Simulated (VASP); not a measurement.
# BiF3 (Pnma) in VASP: single point with PBE

Aim: the single point of BiF3 with PBE.

Program: VASP 6.6.1. These are calculated values, not measurements. Logs are shortened: lines on timing, memory, paths and dates and some standing lists are left out, and cuts for length are marked.

## Step 1: The structure

The structure is orthorhombic, space group Pnma (No. 62). The conventional cell has a = 6.548 Å, b = 7.068 Å, c = 4.675 Å, α = 90.00°, β = 90.00°, γ = 90.00°. Bi (site symmetry m) has 8 F at 2.30 to 2.41 Å as nearest neighbours. F (site symmetry 1) has 3 Bi at 2.36 to 2.41 Å and 2 F at 2.64 to 2.67 Å as nearest neighbours. Around F (site symmetry m) lie 2 Bi at 2.30 to 2.31 Å.

The cell comes from a database or a generator and needn't be the stable form of this composition.

## Step 2: Single point, PBE

The input, INCAR:

```
PREC = Accurate
ENCUT = 520
EDIFF = 1E-6
ISMEAR = 0
SIGMA = 0.1
LREAL = Auto
LASPH = True
NELM = 100
ALGO = Fast
ISIF = 2
LWAVE = False
LCHARG = False
GGA = PE
NBANDS = 86
```

The input, KPOINTS:

```
Automatic mesh
0
Gamma
  4 4 4
```

The input, POSCAR:

```
BiF3
1.0
    6.5476474800      0.0000000000      0.0000000000
    0.0000000000      7.0683398200      0.0000000000
    0.0000000000      0.0000000000      4.6748228100
Bi F
4 12
Direct
    0.6353370500      0.7500000000      0.9562492400
    0.8646629500      0.2500000000      0.4562492100
    0.1353370400      0.7500000000      0.5437507600
    0.3646629500      0.2500000000      0.0437507800
    0.1655422600      0.4387034500      0.3685321500
    0.3344577300      0.5612965800      0.8685321200
    0.6655422400      0.0612965600      0.1314678500
    0.8344577600      0.9387034200      0.6314678800
    0.5299214700      0.2500000000      0.6081529900
    0.9700785300      0.7500000000      0.1081529700
    0.0299215000      0.2500000000      0.8918470100
    0.4700785000      0.7500000000      0.3918470400
    0.1655422600      0.0612965600      0.3685321500
    0.3344577300      0.9387034200      0.8685321200
    0.6655422400      0.4387034500      0.1314678500
    0.8344577600      0.5612965800      0.6314678800
```

Potentials or basis: VASP PAW PBE potentials, release 64 (Bi_d, F).

Command:

```sh
$ cat potpaw_PBE.64/Bi_d/POTCAR potpaw_PBE.64/F/POTCAR > POTCAR
$ mpirun -np 1 vasp_std > vasp.out
```

OUTCAR:

```text
PREC = Accurate
   ENCUT = 520
   EDIFF = 1E-6
   ISMEAR = 0
   LREAL = Auto
   LASPH = True
   NELM = 100
   ISIF = 2
   GGA = PE

 ion  position               nearest neighbor table
   1  0.635  0.750  0.956-  10 2.30  12 2.31  15 2.36   7 2.36   8 2.41  16 2.41   6 2.41  14 2.41
                            12 2.85   3 3.80   3 3.80
   2  0.865  0.250  0.456-   9 2.30  11 2.31   8 2.36  16 2.36   7 2.41  15 2.41  13 2.41   5 2.41
                            11 2.85   4 3.80   4 3.80
   3  0.135  0.750  0.544-  12 2.30  10 2.31   5 2.36  13 2.36   6 2.41  14 2.41   8 2.41  16 2.41
                            10 2.85   1 3.80   1 3.80
   4  0.365  0.250  0.044-  11 2.30   9 2.31   6 2.36  14 2.36  13 2.41   5 2.41   7 2.41  15 2.41
                             9 2.85   2 3.80   2 3.80
   5  0.166  0.439  0.369-   3 2.36   4 2.41   2 2.41
   6  0.334  0.561  0.869-   4 2.36   3 2.41   1 2.41
   7  0.666  0.061  0.131-   1 2.36   2 2.41   4 2.41
   8  0.834  0.939  0.631-   2 2.36   1 2.41   3 2.41
   9  0.530  0.250  0.608-   2 2.30   4 2.31   4 2.85
  10  0.970  0.750  0.108-   1 2.30   3 2.31   3 2.85
  11  0.030  0.250  0.892-   4 2.30   2 2.31   2 2.85
  12  0.470  0.750  0.392-   3 2.30   1 2.31   1 2.85
  13  0.166  0.061  0.369-   3 2.36   4 2.41   2 2.41
  14  0.334  0.939  0.869-   4 2.36   3 2.41   1 2.41
  15  0.666  0.439  0.131-   1 2.36   2 2.41   4 2.41
  16  0.834  0.561  0.631-   2 2.36   1 2.41   3 2.41

  LATTYP: Found a simple orthorhombic cell.
 ALAT       =     4.6748228100
 B/A-ratio  =     1.4006193916
 C/A-ratio  =     1.5120016538

  Lattice vectors:

 A1 = (   0.0000000000,   0.0000000000,   4.6748228100)
 A2 = (   6.5476474800,   0.0000000000,   0.0000000000)
 A3 = (   0.0000000000,   7.0683398200,   0.0000000000)

Analysis of symmetry for initial positions (statically):
=====================================================================
 Subroutine PRICEL returns:
 Original cell was already a primitive cell.

 Routine SETGRP: Setting up the symmetry group for a
 simple orthorhombic supercell.

 Subroutine GETGRP returns: Found  8 space group operations
 (whereof  2 operations were pure point group operations)
 out of a pool of  8 trial point group operations.

The static configuration has the point symmetry S_2 .
 The point group associated with its full space group is D_2h.

Analysis of symmetry for dynamics (positions and initial velocities):
=====================================================================
 Subroutine PRICEL returns:
 Original cell was already a primitive cell.

 Routine SETGRP: Setting up the symmetry group for a
 simple orthorhombic supercell.

 Subroutine GETGRP returns: Found  8 space group operations
 (whereof  2 operations were pure point group operations)
 out of a pool of  8 trial point group operations.

The dynamic configuration has the point symmetry S_2 .
 The point group associated with its full space group is D_2h.

 Subroutine INISYM returns: Found  8 space group operations
 (whereof  2 operations are pure point group operations),
 and found     1 'primitive' translations

----------------------------------------------------------------------------------------

                                     Primitive cell

  volume of cell :     216.3555

  direct lattice vectors                    reciprocal lattice vectors
     6.547647480  0.000000000  0.000000000     0.152726610  0.000000000  0.000000000
     0.000000000  7.068339820  0.000000000     0.000000000  0.141475937  0.000000000
     0.000000000  0.000000000  4.674822810     0.000000000  0.000000000  0.213911851

  length of vectors
     6.547647480  7.068339820  4.674822810     0.152726610  0.141475937  0.213911851

  position of ions in fractional coordinates (direct lattice)
     0.635337050  0.750000000  0.956249240
     0.864662950  0.250000000  0.456249210
     0.135337040  0.750000000  0.543750760
     0.364662950  0.250000000  0.043750780
     0.165542260  0.438703450  0.368532150
     0.334457730  0.561296580  0.868532120
[... 8 lines left out ...]
     0.665542240  0.438703450  0.131467850
     0.834457760  0.561296580  0.631467880

  ion indices of the primitive-cell ions
   primitive index   ion index
                 1           1
                 2           2
                 3           3
                 4           4
                 5           5
                 6           6
[... 8 lines left out ...]
                15          15
                16          16

----------------------------------------------------------------------------------------

 KPOINTS: Automatic mesh

Automatic generation of k-mesh.
 Grid dimensions read from file:
 generate k-points for:    4    4    4

 Generating k-lattice:

  Cartesian coordinates                     Fractional coordinates (reciprocal lattice)
     0.038181652  0.000000000  0.000000000     0.250000000  0.000000000  0.000000000
     0.000000000  0.035368984  0.000000000     0.000000000  0.250000000  0.000000000
     0.000000000  0.000000000  0.053477963     0.000000000  0.000000000  0.250000000

  Length of vectors
     0.038181652  0.035368984  0.053477963

  Shift w.r.t. Gamma in fractional coordinates (k-lattice)
     0.000000000  0.000000000  0.000000000

 Subroutine IBZKPT returns following result:
 ===========================================

 Found     27 irreducible k-points:

 Following reciprocal coordinates:
            Coordinates               Weight
  0.000000  0.000000  0.000000      1.000000
  0.250000  0.000000  0.000000      2.000000
  0.500000  0.000000  0.000000      1.000000
  0.000000  0.250000  0.000000      2.000000
  0.250000  0.250000  0.000000      4.000000
  0.500000  0.250000  0.000000      2.000000
[... 16 lines left out ...]
  0.250000  0.250000  0.500000      4.000000
  0.500000  0.250000  0.500000      2.000000
 [... further k-points ...]
   k-points           NKPTS =     27   k-points in BZ     NKDIM =     27   number of bands    NBANDS=     86
   number of dos      NEDOS =    301   number of ions     NIONS =     16
   total plane-waves  NPLWV =  97200
   dimension x,y,z NGX =    50 NGY =   54 NGZ =   36
   dimension x,y,z NGXF=   100 NGYF=  108 NGZF=   72
   ions per type =               4  12
   NGX,Y,Z   is equivalent  to a cutoff of  12.70, 12.70, 12.80 a.u.
   NGXF,Y,Z  is equivalent  to a cutoff of  25.39, 25.40, 25.60 a.u.
 SYSTEM =  unknown system
   PREC   = accura    normal or accurate (medium, high low for compatibility)
   ISTART =      0    job   : 0-new  1-cont  2-samecut
   ICHARG =      2    charge: 1-file 2-atom 10-const
   ISPIN  =      1    spin polarized calculation?
   LNONCOLLINEAR =      F non collinear calculations
   LSORBIT =      F    spin-orbit coupling
   LASPH  =      T    aspherical Exc in radial PAW
   ENCUT  =  520.0 eV  38.22 Ry    6.18 a.u.  12.17 13.14  8.69*2*pi/ulx,y,z
   NELM   =    100;   NELMIN=  2; NELMDL= -5     # of ELM steps
   EDIFF  = 0.1E-05   stopping-criterion for ELM
   LREAL  =      T    real-space projection
   EDIFFG = 0.1E-04   stopping-criterion for IOM
   NSW    =      0    number of steps for IOM
   IBRION =     -1    ionic relax: 0-MD 1-quasi-New 2-CG
   NFREE  =      0    steps in history (QN), initial steepest desc. (CG)
   ISIF   =      2    stress and relaxation
   ISYM   =      2    0-nonsym 1-usesym 2-fastsym
   POTIM  = 0.5000    time-step for ionic-motion
   TEBEG  =    0.0;   TEEND  =   0.0 temperature during run
   PSTRESS=    0.0 pullay stress
   NELECT =     144.0000    total number of electrons
   NUPDOWN=      -1.0000    fix difference up-down
   EMIN   =  10.00;   EMAX   =-10.00  energy-range for DOS
   EFERMI =   0.00;   METHOD = LEGACY
   ISMEAR =     0;   SIGMA  =   0.10  broadening in eV -4-tet -1-fermi 0-gaus
   EFERMI_NEDOS =   21; number of points for ismear=-14 and -15
   IALGO  =     68    algorithm
   IMIX   =      4    mixing-type and parameters
     AMIX     =   0.40;   BMIX     =  1.00
     AMIX_MAG =   1.60;   BMIX_MAG =  1.00
  volume/ion in A,a.u.               =      13.52        91.25
  Fermi-wavevector in a.u.,A,eV,Ry     =   1.429354  2.701087 27.797410  2.043052
  Thomas-Fermi vector in A             =   2.549316
   LORBIT       =      0    0 simple, 1 ext, 2 COOP (PROOUT), +10 PAW based schemes
   GGA     = PE    functional components
   LHFCALC =     F    Hartree Fock is set to
   AEXX    =    0.0000 exact exchange contribution
   IVDW    =     0    specifies the selected vdW correction
   LEPSILON=     F    determine dielectric tensor
   LRPA    =     F    only Hartree local field effects (RPA)
 non-spin polarized calculation
 RMM-DIIS sequential band-by-band and
 Gauss-broadening in eV      SIGMA  =   0.10
  energy-cutoff  :      520.00
  volume of cell :      216.36
 maximum number of plane-waves:      5872
 NGX is ok and might be reduce to    50
   NGX = 25   NGY = 27   NGZ = 17

 number of electron     143.9999987 magnetization

 Free energy of the ion-electron system (eV)
  ---------------------------------------------------
  ext. energy  EPLUGINS =         0.00000000
  ---------------------------------------------------
  free energy    TOTEN  =       -75.95414433 eV

  energy without entropy =      -75.95414433  energy(sigma->0) =      -75.95414433

 E-fermi :   3.2826     XC(G=0): -10.3772

 val. band max:        2.7914566238   @ k =   0.0000   0.5000   0.0000
 cond. band min:       7.7162663557   @ k =   0.2500   0.5000   0.5000
 fundamental gap:      4.9248097319
 Fermi energy:         3.2825851163

 k-point     1 :       0.0000    0.0000    0.0000
  band No.  band energies     occupation
      1     -19.0968      2.00000
      2     -19.0858      2.00000
      3     -19.0563      2.00000
      4     -18.9662      2.00000
      5     -18.8679      2.00000
      6     -18.8480      2.00000
[... 76 lines left out ...]
     83      10.9232      0.00000
     84      11.3847      0.00000

 k-point     2 :       0.2500    0.0000    0.0000
  band No.  band energies     occupation
      1     -19.0685      2.00000
      2     -19.0429      2.00000
      3     -18.9855      2.00000
      4     -18.9303      2.00000
      5     -18.8566      2.00000
      6     -18.8110      2.00000
[... 1903 lines left out ...]
     83      10.8529      0.00000
     84      10.8529      0.00000

 k-point    24 :       0.5000    0.2500    0.5000
  band No.  band energies     occupation
      1     -18.9972      2.00000
      2     -18.9972      2.00000
      3     -18.9971      2.00000
      4     -18.9971      2.00000
      5     -18.8599      2.00000
      6     -18.8599      2.00000
[... 76 lines left out ...]
     83      10.9506      0.00000
     84      10.9506      0.00000

 [... further k-points ...]

 [bands above 84 left out]

------------------------ aborting loop because EDIFF is reached ----------------------------------------

  FORCE on cell =-STRESS in cart. coord.  units (eV):
  Direction    XX          YY          ZZ          XY          YZ          ZX
  --------------------------------------------------------------------------------------
  -------------------------------------------------------------------------------------
  Total        8.1340020      8.1908958      7.2116973      0.0000000      0.0000000      0.0000000
  in kB       60.2347335     60.6560494     53.4047894      0.0000000      0.0000000      0.0000000
  external PRESSURE =      58.0985241 kB  Pullay stress =       0.0000000 kB

 VOLUME and BASIS-vectors are now :
 -----------------------------------------------------------------------------
  energy-cutoff  :      520.00
  volume of cell :      216.36
      direct lattice vectors                 reciprocal lattice vectors
     6.547647480  0.000000000  0.000000000     0.152726610  0.000000000  0.000000000
     0.000000000  7.068339820  0.000000000     0.000000000  0.141475937  0.000000000
     0.000000000  0.000000000  4.674822810     0.000000000  0.000000000  0.213911851

 POSITION                                       TOTAL-FORCE (eV/Angst)
 -----------------------------------------------------------------------------------
      4.15996      5.30125      4.47030        -0.022961     -0.000000     -0.036319
      5.66151      1.76708      2.13288         0.022961     -0.000000     -0.036319
      0.88614      5.30125      2.54194        -0.022961     -0.000000      0.036319
      2.38768      1.76708      0.20453         0.022961     -0.000000      0.036319
      1.08391      3.10091      1.72282         0.038844     -0.001569     -0.006623
      2.18991      3.96743      4.06023        -0.038844      0.001569     -0.006623
[... 8 lines left out ...]
      4.35774      3.10091      0.61459         0.038844     -0.001569      0.006623
      5.46374      3.96743      2.95200        -0.038844      0.001569      0.006623
 -----------------------------------------------------------------------------------
    total drift:                               -0.000862     -0.000242      0.000877

  FREE ENERGIE OF THE ION-ELECTRON SYSTEM (eV)
  ---------------------------------------------------
  free  energy   TOTEN  =       -75.9541443347 eV

  energy  without entropy=      -75.9541443347  energy(sigma->0) =      -75.95414433
```

Run time: 8.1 min. Hardware: 1 thread of AMD EPYC 9R14 (Zen 4), shared host; peak memory 0.44 GiB.

Results:

| Item | Value |
| --- | --- |
| Free energy | -75.9541 eV |
| Pressure | 5.8 GPa |
| Largest force | 0.100 eV/Å |
| Band gap on the k mesh | 4.92 eV, indirect (least direct gap 5.04 eV) |

Forces in eV/Å, atoms in the order of the input:
```
Bi  -0.023  0.000 -0.036
Bi   0.023  0.000 -0.036
Bi  -0.023  0.000  0.036
Bi   0.023  0.000  0.036
F    0.039 -0.002 -0.007
F   -0.039  0.002 -0.007
F    0.039  0.002  0.007
F   -0.039 -0.002  0.007
F   -0.069  0.000 -0.072
F    0.069  0.000 -0.072
F   -0.069  0.000  0.072
F    0.069  0.000  0.072
F    0.039  0.002 -0.007
F   -0.039 -0.002 -0.007
F    0.039 -0.002  0.007
F   -0.039  0.002  0.007
```

Caveat: spin-orbit coupling is left out, which as a rule narrows the gap of such compounds by several tenths of an eV. A k mesh can miss the band edges.
